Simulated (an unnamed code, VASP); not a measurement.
## Cd3Ir: VASP beside the unnamed code

```
Cd Ir
1.0
     4.08106    0.00000    0.00000
     0.00000    4.08106    0.00000
     0.00000    0.00000    4.08106
Cd Ir
3 1
Direct
  0.00000 0.50000 0.50000
  0.50000 0.00000 0.50000
  0.50000 0.50000 0.00000
  0.00000 0.00000 0.00000
```

Alike in both runs: functional LDA; k mesh 5 × 5 × 5; occupations fermi-dirac, width 0.05 eV; no spin polarisation.

The unnamed code relaxed the structure, and its values are those at the end. VASP's run is a single point on that final structure, the one shown.

|  | VASP | unnamed code |
| --- | --- | --- |
| version | VASP 6.6.1 | unnamed code |
| potentials or method | VASP PAW LDA potentials, release 64 (Cd, Ir) | plane waves, PAW |
| plane-wave cutoff (eV) | 520 | 420 |
| valence electrons in the cell | 45 | 77 |

|  | VASP | unnamed code | unnamed code less VASP |
| --- | --- | --- | --- |
| pressure (GPa) | 1.6 | 0.0 | -1.64 |

LDA's correlation is that of Perdew and Zunger in VASP and of Perdew and Wang (1992) in the unnamed code. VASP's potentials hold 45 valence electrons a cell and the unnamed code's 77, so a difference there can come from the potentials and not from the codes.

Neither program's run includes spin-orbit coupling.
